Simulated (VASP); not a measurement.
# CaFe2P2: energy above the lowest point against volume scale, fitted and tested on a withheld row

System: CaFe2P2, 1 Ca, 2 Fe and 2 P in the cell, space group I4/mmm. From the study “A VASP study of CaFe2P2 (SCAN): structure first, properties next”.

Method: SCAN, spin-polarised from an antiferromagnetic start; plane waves and PAW (Ca_sv, Fe, P) (VASP 6.6.1). Settings shared by all rows: PAW datasets (Ca_sv, Fe, P), PAW release PBE 64, 6×6×6 k-mesh, ENCUT 400 eV, ISMEAR 0, SIGMA 0.05 eV, starting moments 0 1.108 -1.108 0 0 μB. Each value belongs to the state of the run that gave it; which state is the ground state of this level was not settled, though the lowest energy at equal settings points to it. Of 5 collinear starts at SCAN, the lowest ends antiferromagnetic, by a margin too small to settle the order. The k-sampling is coarse for a metal, so the Fermi level, moments, pressures and the shape of the cell carry errors. Only a few collinear orders were tried, on the cell as listed. Modes at Γ alone can't show that the crystal is stable at other wave vectors. No search among competing phases was made, and a listed structure need not be the one stable at ambient conditions.

Results; the value marked ? is withheld:

```csv
volume scale,energy above the lowest point (meV/atom)
0.94,17.34
0.96,7.71
0.98,1.96
1,0.00
1.02,?
1.04,5.82
1.06,12.78
```

Q: What energy above the lowest point should the row at volume scale = 1.02 hold? Fit a suitable law to the other rows.

**Law.** Energy against volume follows the Birch–Murnaghan form, which is a polynomial in the Eulerian strain: third order, a cubic in t = (V/1)^(−2/3) − 1. In symbols, E = c0 + c1 t + c2 t² + c3 t³, with energy above the lowest point in meV/atom.

**Fit.** Least squares on 6 rows gives c0 = 0.042529, c1 = 17.74, c2 = 9301.3 and c3 = 1099.6.

```csv
volume scale,t,computed,fit,computed − fit
0.94,0.042113,17.34,17.368,-0.028
0.96,0.027588,7.71,7.634,0.076
0.98,0.01356,1.96,1.996,-0.036
1,0,0.00,0.043,-0.043
1.04,-0.025808,5.82,5.761,0.059
1.06,-0.038101,12.78,12.808,-0.028
```

The slope vanishes at t = -9.54e-4, so the minimum lies at V = 1 × (1 + t)^(−3/2) = 1.001.

Shape and fractional positions are held, so this modulus can lie above that of a cell free to relax.

**Prediction.** At volume scale = 1.02, t = -0.013115, so the law predicts 1.407 meV/atom. The computed value is 1.43 meV/atom, 0.023 above the prediction. The row lies between fitted rows, so this is an interpolation. The miss is smaller than the rms residual of the fit, 0.048.

Wall times in the study that this comes from, which may hold more runs than are used here (VASP, SCF, SCAN, spin-polarised, CaFe2P2, 5 atoms, k-mesh 6×6×6, cutoff 400 eV): 7 runs, 42 to 69 s each, on 8 MPI ranks of Intel Xeon 6975P-C (Granite Rapids), shared host.

[Lines on the potential files, build, host, timing and source positions are cut from VASP's logs without a mark.]

[Logs are printed without paths, hosts, clocks, repeated set-up lines and the standing remarks that a program may print on its own settings, such as how far it seeks lower states.]

[Hosts, paths, dates, database ids (printed as entryN), source tags and the programs' standing remarks are cut or masked in the printed files.]

[A measured line is paired with the nearest computed mode of its activity, which favours agreement.]

[In band tables of VASP the shares of atoms and orbitals are scaled to a sum of 1 inside the atoms' spheres.]
